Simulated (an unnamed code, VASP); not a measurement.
# SrCl2 in two plane-wave programs

Aim: how closely do two programs agree when they are given the same cell, functional and k mesh? The cell is taken from a series of runs on this material, whose earlier steps may have relaxed, scaled, displaced or heated it; both programs get it as it stands.

Main program and level: unnamed code; plane waves, with VASP 6.6.1 beside it; PBE and r2SCAN.

## Step 1: The starting structure

Symmetry: Fm-3m, No. 225, cubic system. The conventional cell has a = 6.834 Å, b = 6.834 Å, c = 6.834 Å, α = 90.00°, β = 90.00°, γ = 90.00°. Nearest to Sr lie 8 Cl at 2.96 Å. Nearest to Cl lie 4 Sr at 2.96 Å. Farther neighbours and most contacts between anions are not listed.

As a file:

```xyz
3
Lattice="0.0000 3.4171 3.4171 3.4171 0.0000 3.4171 3.4171 3.4171 0.0000" Properties=species:S:1:pos:R:3 pbc="T T T"
Sr    0.0000    0.0000    0.0000
Cl    5.1257    5.1257    5.1257
Cl    1.7086    1.7086    1.7086
```

## Step 2: VASP: single point, PBE, pair 1

With cell and atoms fixed, the geometry can't cause a difference; cores, projectors, grids and the points listed under the comparison can.

Lines of VASP's logs that name or quote its potential files are left out.

INCAR

```
SYSTEM = SrCl2
PREC = Accurate
ENCUT = 400
EDIFF = 1E-06
NELM = 120
ISMEAR = 0
SIGMA = 0.01
LREAL = .FALSE.
ALGO = Normal
GGA = PE
NBANDS = 18
LORBIT = 11
LWAVE = .FALSE.
LCHARG = .FALSE.
ISIF = 2
LASPH = .TRUE.
GGA_COMPAT = .FALSE.
EFERMI = MIDGAP
KPAR = 2
```

POSCAR

```
SrCl2
1.0
    0.0000000000      3.4171392023      3.4171392023
    3.4171392023      0.0000000000      3.4171392023
    3.4171392023      3.4171392023      0.0000000000
Sr Cl
1 2
Direct
    0.0000000000      0.0000000000      0.0000000000
    0.7500000000      0.7500000000      0.7500000000
    0.2500000000      0.2500000000      0.2500000000
```

KPOINTS

```
Automatic mesh
0
Gamma
6 6 6
0 0 0
```

The projector-augmented-wave data sets are Sr_sv and Cl (PBE family, release 64).

Launch:

```
> mpirun -np 2 vasp_std
```

Numbers of over 12 decimals in the logs are rounded to 6 here.

Output:

```text
[banner, memory and clock lines left out]
running    2 mpi-ranks, on    1 nodes
 distrk:  each k-point on    1 cores,    2 groups
 distr:  one band on    1 cores,    1 groups

 POSCAR found type information on POSCAR SrCl
 POSCAR found :  2 types and       3 ions
 LDA part: xc-table for (Slater+PW92), standard interpolation
 POSCAR, INCAR and KPOINTS ok, starting setup
 FFT: planning ... GRIDC
 FFT: planning ... GRID_SOFT
 FFT: planning ... GRID
 WAVECAR not read
 entering main loop
       N       E                     dE             d eps       ncg     rms          rms(c)
DAV:   1     0.132820268276E+03    0.13282E+03   -0.10165E+04   576   0.983E+02
DAV:   2    -0.535991319456E+01   -0.13818E+03   -0.13535E+03   748   0.212E+02
DAV:   3    -0.127491261154E+02   -0.73892E+01   -0.73729E+01   778   0.523E+01
DAV:   4    -0.129608293781E+02   -0.21170E+00   -0.21151E+00   968   0.782E+00
DAV:   5    -0.129642219007E+02   -0.33925E-02   -0.33911E-02   822   0.893E-01    0.150E+01
DAV:   6    -0.126880707511E+02    0.27615E+00   -0.59141E-01   696   0.438E+00    0.956E+00
DAV:   7    -0.126978103000E+02   -0.97395E-02   -0.39572E-01   788   0.380E+00    0.191E+00
DAV:   8    -0.126999544170E+02   -0.21441E-02   -0.60251E-02   694   0.135E+00    0.398E-01
DAV:   9    -0.127011999466E+02   -0.12455E-02   -0.20027E-03   744   0.285E-01    0.148E-01
DAV:  10    -0.127024335295E+02   -0.12336E-02   -0.89604E-04   642   0.175E-01    0.415E-02
DAV:  11    -0.127025561052E+02   -0.12258E-03   -0.10607E-04   762   0.560E-02    0.396E-02
DAV:  12    -0.127025735526E+02   -0.17447E-04   -0.24689E-05   630   0.256E-02    0.576E-03
DAV:  13    -0.127025742537E+02   -0.70108E-06   -0.11092E-06   742   0.632E-03
   1 F= -.12702574E+02 E0= -.12702574E+02  d E =0.000000E+00
```

From OUTCAR (step 2):

```text
ion  position               nearest neighbor table
   1  0.000  0.000  0.000-   2 2.96   2 2.96   2 2.96   2 2.96   3 2.96   3 2.96   3 2.96   3 2.96

  LATTYP: Found a face centered cubic cell.
 ALAT       =     6.8342784046

 Subroutine GETGRP returns: Found 48 space group operations
 (whereof 48 operations were pure point group operations)

The static configuration has the point symmetry O_h .

 Found     16 irreducible k-points:

   k-points           NKPTS =     16   k-points in BZ     NKDIM =     16   number of bands    NBANDS=     18

   dimension x,y,z NGX =    32 NGY =   32 NGZ =   32
   dimension x,y,z NGXF=    64 NGYF=   64 NGZF=   64

   ENCUT  =  400.0 eV  29.40 Ry    5.42 a.u.   7.88  7.88  7.88*2*pi/ulx,y,z

   NELECT =      24.0000    total number of electrons

 k-points in reciprocal lattice and weights: Automatic mesh
   0.00000000  0.00000000  0.00000000       0.005
   0.16666667  0.00000000  0.00000000       0.037
   0.33333333  0.00000000  0.00000000       0.037
   0.50000000  0.00000000  0.00000000       0.019
   0.16666667  0.16666667  0.00000000       0.028
   0.33333333  0.16666667  0.00000000       0.111
   0.50000000  0.16666667  0.00000000       0.111
  -0.33333333  0.16666667  0.00000000       0.111
  -0.16666667  0.16666667  0.00000000       0.056
[...]
-0.33333333  0.33333333  0.16666667       0.111
  -0.33333333  0.50000000  0.16666667       0.056

 average (electrostatic) potential at core
       1 -38.1032       2 -92.7840       3 -92.7840

 E-fermi :   3.3103

 k-point     1 :       0.0000    0.0000    0.0000
  band No.  band energies     occupation
    ...
      8      -1.7746      2.00000
      9      -1.7746      2.00000
     10       0.2146      2.00000
     11       0.2146      2.00000
     12       0.2146      2.00000
     13       6.1541      0.00000
     14       6.6378      0.00000
     15       6.6378      0.00000
     16       9.7122      0.00000
     17       9.7122      0.00000
    ...

 k-point     2 :       0.1667    0.0000    0.0000
  band No.  band energies     occupation
    ...
      8      -1.6623      2.00000
      9      -1.5580      2.00000
     10      -0.1220      2.00000
     11       0.0477      2.00000
     12       0.0477      2.00000
     13       6.7653      0.00000
     14       6.8797      0.00000
     15       6.8797      0.00000
     16       8.7197      0.00000
     17       9.5135      0.00000
    ...

 k-point     3 :       0.3333    0.0000    0.0000
  band No.  band energies     occupation
    ...
      8      -1.3830      2.00000
      9      -1.1461      2.00000
     10      -0.6892      2.00000
     11      -0.3127      2.00000
     12      -0.3127      2.00000
     13       7.2412      0.00000
     14       7.2412      0.00000
     15       7.5498      0.00000
     16       8.8944      0.00000
     17       9.3998      0.00000
    ...

  Total        1.8814404      1.8814404      1.8814404      0.0000000      0.0000000     -0.0000000
  in kB       37.7731350     37.7731350     37.7731350      0.0000000      0.0000000     -0.0000000
  external PRESSURE =      37.7731350 kB  Pullay stress =       0.0000000 kB

  energy-cutoff  :      400.00
  volume of cell :       79.80
      direct lattice vectors                 reciprocal lattice vectors
     0.000000000  3.417139202  3.417139202    -0.146321227  0.146321227  0.146321227
     3.417139202  0.000000000  3.417139202     0.146321227 -0.146321227  0.146321227
     3.417139202  3.417139202  0.000000000     0.146321227  0.146321227 -0.146321227

 POSITION                                       TOTAL-FORCE (eV/Angst)
 -----------------------------------------------------------------------------------
      0.00000      0.00000      0.00000         0.000000      0.000000     -0.000000
      5.12571      5.12571      5.12571         0.000000     -0.000000     -0.000000
      1.70857      1.70857      1.70857        -0.000000      0.000000      0.000000
 -----------------------------------------------------------------------------------
    total drift:                                0.000000     -0.000000      0.000000

  FREE ENERGIE OF THE ION-ELECTRON SYSTEM (eV)
  ---------------------------------------------------
  free  energy   TOTEN  =       -12.7025742537 eV

  energy  without entropy=      -12.7025742537  energy(sigma->0) =      -12.70257425

 total charge
# of ion       s       p       d       tot
------------------------------------------
    1        2.000   5.777   0.175   7.951
    2        1.593   3.597   0.000   5.191
    3        1.593   3.597   0.000   5.191
--------------------------------------------------
tot          5.187  12.971   0.175  18.333

[... 3 further parts left out ...]
```

The run ends at a pressure of 3.78 GPa.

## Step 3: unnamed code: single point, PBE, pair 1

The unnamed code runs on its default PAW (the set named soft_2) files.

The same cell, functional and mesh now go to the unnamed code, which takes its cutoff from its data sets.

input.yaml

```yaml
crystal:
  lattice:
    - [0.0, 3.4171392023, 3.4171392023]
    - [3.4171392023, 0.0, 3.4171392023]
    - [3.4171392023, 3.4171392023, 0.0]
  atoms:
    - { symbol: Sr, position: [0.0, 0.0, 0.0] }
    - { symbol: Cl, position: [0.75, 0.75, 0.75] }
    - { symbol: Cl, position: [0.25, 0.25, 0.25] }
kpoints:
  mp_grid: { grid: [6, 6, 6] }
scf:
  occupations: { method: fixed }
hamiltonian:
  xc: pbe
  pseudopotentials: { kind: paw }
output:
  optics:
    e_range: [0, 20]
    de: 0.05
    sigma: 0.1
    nscf_kmesh: { grid: [8, 8, 8] }
    bands: { spectra_wanted_up_to: 20 }
```

Launch:

```
> dft run input.yaml --threads 4 --pin off --max-ram 8192MiB --backend cpu --events-out ev --progress --plain --runs-dir out
```

Output:

```text
Engine: dft, x86_64-unknown-linux-gnu
Pseudopotentials: kind: paw
Pseudopotential: Sr, paw, valence charge 10, recommended cutoff 420 eV (normal), Sr.paw
Pseudopotential: Cl, paw, valence charge 7, recommended cutoff 420 eV (normal), Cl.paw
Functional definition: PBE
  parameter kappa = 0.804
  parameter beta = 0.066725
  exchange = pbe_x(kappa = kappa, mu = beta*pi^2/3)
  correlation = pbe_c(beta = beta)
Crystal: 3 atoms, lattice volume = 79.803 Å³
Basis set: ecut = 420 eV, 1471 PW (Γ)
Bands: 16, of which v1, the nominal top of the filled ones, is band 12 counted from 1 (11 counted from 0)
Symmetry: 48 space group operations
Space group: Fm-3m (ITA 225), of the structure as read, at distance tolerance 4.3e-5 Å
k-points: 16 of 216
Non-local potential: Sr, projectors of the file, l = 0: 3, l = 1: 2, l = 2: 2
Non-local potential: Cl, projectors of the file, l = 0: 2, l = 1: 2, l = 2: 2
PAW form: soft (Blöchl's): semilocal exchange-correlation on the pseudo side does not see the compensation charge
PAW one-centre angular grid: Sr, 110 points (default); XC on 64 Gauss nodes
PAW one-centre angular grid: Cl, 110 points (default); XC on 64 Gauss nodes
Initial density: superposition of atomic densities (neutral atoms: chi_scale 0, normalization atom), corrected by the library's trained network
Initial wavefunctions: pseudopotential atomic-orbital guess
Functional: x = pbe(κ = 0.804, μ = 0.219515), c = pbe(β = 0.066725)
SCF iter   1: F=—  HF=-5710.652047 eV  |F-HF|=—  |Δ(HF+E_count)|=         —  Δρ=3.82e-4  dr2=4.70e-5  ethr=1.77e-3  ⟨swp⟩=6.4  Hψ=1560  notcnv=0  defer=22
preconditioner: auto → none  [insulator: Δε(μ)=5.473 eV  Ē_g=14.241 eV  n_scr=14 (ndim 8)  ℏωp=19.5 eV  f_vac=0.080  ε∞_Penn≈2.9]
SCF iter   2: F=—  HF=-5710.652848 eV  |F-HF|=—  |Δ(HF+E_count)|=   8.01e-4  Δρ=1.99e-4  dr2=1.30e-5  ethr=1.96e-7  ⟨swp⟩=3.3  Hψ=806  notcnv=0  defer=30
SCF iter   3: F=—  HF=-5710.652903 eV  |F-HF|=—  |Δ(HF+E_count)|=   5.45e-5  Δρ=8.45e-5  dr2=2.14e-6  ethr=5.43e-8  ⟨swp⟩=2.1  Hψ=411  notcnv=0  defer=28
SCF iter   4: F=—  HF=-5710.652932 eV  |F-HF|=—  |Δ(HF+E_count)|=   2.99e-5  Δρ=1.26e-5  dr2=9.66e-8  ethr=8.92e-9  ⟨swp⟩=2.0  Hψ=447  notcnv=0  defer=23
SCF iter   5: F=—  HF=-5710.652933 eV  |F-HF|=—  |Δ(HF+E_count)|=   4.41e-7  Δρ=5.96e-6  dr2=2.03e-8  ethr=4.02e-10  ⟨swp⟩=2.4  Hψ=444  notcnv=0  defer=23
SCF iter   6: F=—  HF=-5710.652933 eV  |F-HF|=—  |Δ(HF+E_count)|=   2.36e-8  Δρ=2.10e-6  dr2=2.53e-9  ethr=8.44e-11  ⟨swp⟩=2.4  Hψ=387  notcnv=0  defer=23
SCF iter   7: F=—  HF=-5710.652933 eV  |F-HF|=—  |Δ(HF+E_count)|=   3.22e-9  Δρ=2.53e-7  dr2=3.46e-11  ethr=1.06e-11  ⟨swp⟩=2.0  Hψ=373  notcnv=0  defer=23
SCF iter   8: F=-5710.652933 eV  HF=-5710.652933 eV  |F-HF|=9.09e-13  |Δ(HF+E_count)|=  2.73e-11  Δρ=5.12e-8  dr2=1.49e-12  ethr=1.00e-12  ⟨swp⟩=7.5  Hψ=1215  notcnv=0
SCF 1 converged in 8 iterations: F = -5710.652933 eV  dr2 = 1.49e-12
  greatest PAW one-centre occupation: 0.987 electrons in one spin orbital (limit 2), on the Sr atom at site 0 (counted from 0), in its partial waves of l = 0
NSCF: frozen V_eff on 29 k-points
output.optics: what the bands over the 49 summed would add to eps1, eps2 and the energy-loss function is held between a lower and an upper bound (5 Lanczos steps). eps1, eps2 and their loss function (loss_summed_bands) are given on every row as the summed bands alone make them. Along an axis, on a row where the two bounds hold the loss function to about 1 % of the greater of itself and 0.5 % of |1/eps|, its cell (loss_completed) is given, with the completed eps1 and eps2 that it is formed of (a cell that is left empty reads nan in the table and null in the record). The two bounds hold it so along every axis on all 401 rows up to 20.000 eV. [rest of the remark cut]
SCF converged after 8 iterations
Free energy (F): -5710.652933 eV
Harris-Foulkes:  -5710.652933 eV  (|F-HF|=9.09e-13)
Internal energy: -5710.652933 eV  (E = F + TS)
E sigma→0 (E₀):  -5710.652933 eV
Fermi energy:    3.708373 eV
--- Per-component energies (eV) ---
  E_band       = -132.897773
  E_kinetic    = 570.934077
  E_local      = -1144.633192  (includes V_loc(G=0)·N_el)
  E_nonlocal   = 259.070459
  E_hartree    = 312.764056
  E_xc         = -389.941956
  E_vxc        = -409.204455  (∫ρ·V_xc dr)
  E_paw        = -4013.430295  (= ΣΔE_a)
  E_vpaw       = -34.592980  (= ΣTr[D̂ρ^β])
  E_aug_tail   = 0.000179  (compensation charges beyond the density's cutoff)
  E_ewald      = -1305.416261
  E_smearing   = -0.000000  (= −TS)
  E_closure    = 0.000000  (closes the sum)
  Σ components = -5710.652933   (vs F -5710.652933, Δ=0.00e0)
--- Band table (eV; the first three rows and the last of 16) ---
  k-point 0: bands = [... 8 lower, 1.3673, 3.3501, 3.3501, 3.3501, 9.2966, 9.7762, 9.7762, 12.7770]
  k-point 1: bands = [... 8 lower, 1.5827, 3.0148, 3.1843, 3.1843, 9.9072, 10.0190, 10.0190, 11.8256]
  k-point 2: bands = [... 8 lower, 1.9926, 2.4494, 2.8251, 2.8251, 10.3852, 10.3852, 10.6831, 12.0212]
  k-point 15: bands = [... 8 lower, 2.0287, 2.8029, 3.3290, 3.6297, 9.6775, 10.9826, 11.0892, 11.3084]
```

Elapsed: 5.3 s, on 4 threads of Intel Xeon Platinum 8559C (Emerald Rapids), shared host; peak memory 0.81 GiB.

In the SCF lines HF is the Harris–Foulkes energy and dr2 the Hartree energy of the density residual, in eV; the loop may stop once dr2 is under the threshold and the program's other checks hold. Hψ counts applications of the Hamiltonian.

## Step 4: Comparison

Known differences besides the potentials themselves: fixed occupations in the unnamed code, narrow Gaussian smearing in VASP; the cutoff is 420 eV in the unnamed code and 400 eV in VASP. Total energies have different zeros and are not compared.

The two programs side by side:

| quantity | unnamed code | VASP | difference |
| --- | --- | --- | --- |
| gap on the k mesh (eV) | 5.472 | 5.467 | +0.005 |

A gap on the mesh is an upper bound, since the band edges may lie between its points.

## Step 5: VASP: single point, PBE, pair 2

A single point takes one fixed geometry, so differences don't come from the geometry; what else differs is listed under the comparison. The cell compared in this pair holds 82.35 Å³, against 79.80 Å³ for the pair before.

INCAR is that of step 2.

POSCAR

```
SrCl2
1.0
    0.0000000000      3.4531117322      3.4531117322
    3.4531117322      0.0000000000      3.4531117322
    3.4531117322      3.4531117322      0.0000000000
Sr Cl
1 2
Direct
    0.0000000000      0.0000000000      0.0000000000
    0.7500000000      0.7500000000      0.7500000000
    0.2500000000      0.2500000000      0.2500000000
```

KPOINTS is that of step 2.

Launch:

```
> mpirun -np 2 vasp_std
```

Output:

```text
[... set-up lines as in an earlier step ...]
 entering main loop
       N       E                     dE             d eps       ncg     rms          rms(c)
DAV:   1     0.126807891248E+03    0.12681E+03   -0.10173E+04   576   0.979E+02
DAV:   2    -0.526849912480E+01   -0.13208E+03   -0.12889E+03   746   0.212E+02
DAV:   3    -0.128298204158E+02   -0.75613E+01   -0.75461E+01   812   0.523E+01
DAV:   4    -0.130183260739E+02   -0.18851E+00   -0.18832E+00   886   0.720E+00
[...]
DAV:  11    -0.127520465981E+02   -0.11529E-03   -0.96815E-05   762   0.535E-02    0.407E-02
DAV:  12    -0.127520634747E+02   -0.16877E-04   -0.23097E-05   658   0.247E-02    0.516E-03
DAV:  13    -0.127520644001E+02   -0.92548E-06   -0.12891E-06   760   0.667E-03
   1 F= -.12752064E+02 E0= -.12752064E+02  d E =0.000000E+00
```

Parts of OUTCAR (step 5):

```text
  Total        1.1835374      1.1835374      1.1835374     -0.0000000     -0.0000000      0.0000000
  in kB       23.0266459     23.0266459     23.0266459     -0.0000000     -0.0000000      0.0000000
  external PRESSURE =      23.0266459 kB  Pullay stress =       0.0000000 kB

 POSITION                                       TOTAL-FORCE (eV/Angst)
 -----------------------------------------------------------------------------------
      0.00000      0.00000      0.00000         0.000000      0.000000      0.000000
      5.17967      5.17967      5.17967         0.000000      0.000000      0.000000
      1.72656      1.72656      1.72656        -0.000000     -0.000000     -0.000000
 -----------------------------------------------------------------------------------
    total drift:                                0.000000     -0.000000      0.000000

  FREE ENERGIE OF THE ION-ELECTRON SYSTEM (eV)
  ---------------------------------------------------
  free  energy   TOTEN  =       -12.7520644001 eV

  energy  without entropy=      -12.7520644001  energy(sigma->0) =      -12.75206440

[... 1 part as in an earlier step ...]

[... 2 further parts left out ...]
[key lines of the parts left out:]
E-fermi :   3.0845
```

The run ends at a pressure of 2.30 GPa.

## Step 6: unnamed code: single point, PBE, pair 2

The same cell, functional and mesh now go to the unnamed code, which takes its cutoff from its data sets.

The cell is taken from a series of runs on this material, whose earlier steps may have relaxed, scaled, displaced or heated it; both programs get it as it stands.

input.yaml, as its differences from that of step 3:

```diff
@@ -2,5 +2,5 @@
   lattice:
-    - [0.0, 3.4171392023, 3.4171392023]
-    - [3.4171392023, 0.0, 3.4171392023]
-    - [3.4171392023, 3.4171392023, 0.0]
+    - [0.0, 3.4531117322, 3.4531117322]
+    - [3.4531117322, 0.0, 3.4531117322]
+    - [3.4531117322, 3.4531117322, 0.0]
   atoms:
```

Launch:

```
> dft run input.yaml --threads 4 --pin off --max-ram 8192MiB --backend cpu --events-out ev --progress --plain --runs-dir out
```

Output:

```text
[...]
Crystal: 3 atoms, lattice volume = 82.350 Å³
Basis set: ecut = 420 eV, 1639 PW (Γ)
Bands: 16, of which v1, the nominal top of the filled ones, is band 12 counted from 1 (11 counted from 0)
Symmetry: 48 space group operations
[...]
k-points: 16 of 216
[...]
E sigma→0 (E₀):  -5710.699557 eV
Fermi energy:    3.393272 eV
[...]
--- Band table (eV; the first three rows and the last of 16) ---
  k-point 0: bands = [... 8 lower, 1.1681, 3.0473, 3.0473, 3.0473, 8.8563, 9.4825, 9.4825, 12.4136]
  k-point 1: bands = [... 8 lower, 1.3672, 2.7253, 2.8907, 2.8907, 9.4577, 9.7070, 9.7070, 11.4537]
  k-point 2: bands = [... 8 lower, 1.7460, 2.1844, 2.5470, 2.5470, 10.0508, 10.0508, 10.3034, 11.5464]
  k-point 15: bands = [... 8 lower, 1.7788, 2.5296, 3.0362, 3.3192, 9.3648, 10.5874, 10.7197, 10.9096]
[key lines of the parts left out:]
SCF converged after 8 iterations
Free energy (F): -5710.699557 eV
```

Run time: 5.5 s. Hardware: 4 threads of Intel Xeon Platinum 8559C (Emerald Rapids), shared host; peak memory 0.82 GiB.

## Step 7: Comparison

The two programs side by side:

| quantity | unnamed code | VASP | difference |
| --- | --- | --- | --- |
| gap on the k mesh (eV) | 5.463 | 5.453 | +0.010 |

A gap on the mesh is an upper bound, since the band edges may lie between its points.

(Part 1 of 2 ends here.)

[Lines on the potential files, build, host, timing and source positions are cut from VASP's logs without a mark.]

[Logs are printed without paths, hosts, clocks, repeated set-up lines and the standing remarks that a program may print on its own settings, such as how far it seeks lower states.]

[Hosts, paths, dates, database ids (printed as entryN), source tags and the programs' standing remarks are cut or masked in the printed files.]

[VASP runs that did not converge can be left out without a line of their own.]
